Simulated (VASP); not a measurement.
Set up this calculation in VASP 6.6.1, as the native input.

- Task: single point
- Functional: r2SCAN
- Potentials or basis: VASP PAW PBE potentials, release 64 (Ag, Pt)
- Cutoff: 520 eV
- k mesh: 6 × 6 × 6
- Occupations: methfessel-paxton, width 0.1 eV
- Spin: no spin polarisation
- Dipole correction: no
- Further INCAR settings: ALGO = Normal; EDIFF = 1e-06; NBANDS = 28

AgPt3:

```xyz
4
Lattice="4.0013 0.0000 0.0000 0.0000 4.0013 0.0000 0.0000 0.0000 4.0013" Properties=species:S:1:pos:R:3 pbc="T T T"
Ag    0.0000    0.0000    0.0000
Pt    0.0000    2.0007    2.0007
Pt    2.0007    0.0000    2.0007
Pt    2.0007    2.0007    0.0000
```

One way to write it, as run:

POSCAR

```
AgPt3
1.0
    4.0013437152      0.0000000000      0.0000000000
    0.0000000000      4.0013437152      0.0000000000
    0.0000000000      0.0000000000      4.0013437152
Ag Pt
1 3
Direct
    0.0000000000      0.0000000000      0.0000000000
    0.0000000000      0.5000000000      0.5000000000
    0.5000000000      0.0000000000      0.5000000000
    0.5000000000      0.5000000000      0.0000000000
```

INCAR.step1

```
SYSTEM = AgPt3
ALGO     = Normal         ! electronic algorithm
EDIFF    = 1E-4           ! SCF threshold, eV
ENCUT    = 520            ! plane-wave cutoff, eV
GGA      = PE             ! functional
ISMEAR   = 1              ! smearing method
LASPH    = .True.         ! aspherical terms in the spheres
LCHARG   = .False.        ! write CHGCAR
LREAL    = .False.        ! projectors in reciprocal space
LWAVE    = .True.         ! write WAVECAR
NBANDS   = 28             ! bands
NELM     = 60             ! most SCF steps
PREC     = Accurate       ! precision mode
SIGMA    = 0.1            ! smearing width, eV
```

INCAR.step2

```
SYSTEM = AgPt3
ALGO     = Normal         ! electronic algorithm
EDIFF    = 1E-6           ! SCF threshold, eV
ENCUT    = 520            ! plane-wave cutoff, eV
ISIF     = 2              ! what is computed and relaxed
ISMEAR   = 1              ! smearing method
ISTART   = 1            
LASPH    = .True.         ! aspherical terms in the spheres
LCHARG   = .False.        ! write CHGCAR
LMIXTAU  = .True.       
LREAL    = .False.        ! projectors in reciprocal space
LWAVE    = .False.        ! write WAVECAR
METAGGA  = R2SCAN         ! meta-GGA
NBANDS   = 28             ! bands
NELM     = 60             ! most SCF steps
PREC     = Accurate       ! precision mode
SIGMA    = 0.1            ! smearing width, eV
```

KPOINTS

```
k-points
0
Gamma
  6 6 6
  0 0 0
```

Potentials or basis: VASP PAW PBE potentials, release 64 (Ag, Pt).

Launch:

```bash
$ cat potpaw_PBE.64/Ag/POTCAR potpaw_PBE.64/Pt/POTCAR > POTCAR
$ cp INCAR.step1 INCAR
$ mpirun -np 1 vasp_std > vasp.out
$ cp INCAR.step2 INCAR
$ mpirun -np 1 vasp_std > vasp.out
```

It gave:

```json
{"Pressure": "-4.3 GPa"}
```

Caveat: the PAW data sets were made with another functional, which shifts forces and pressure a little.

It took 2.1 min on 1 thread of AMD EPYC 7R43 64-Core Processor (Zen 3), with other jobs on the host, peak memory 0.15 GiB.
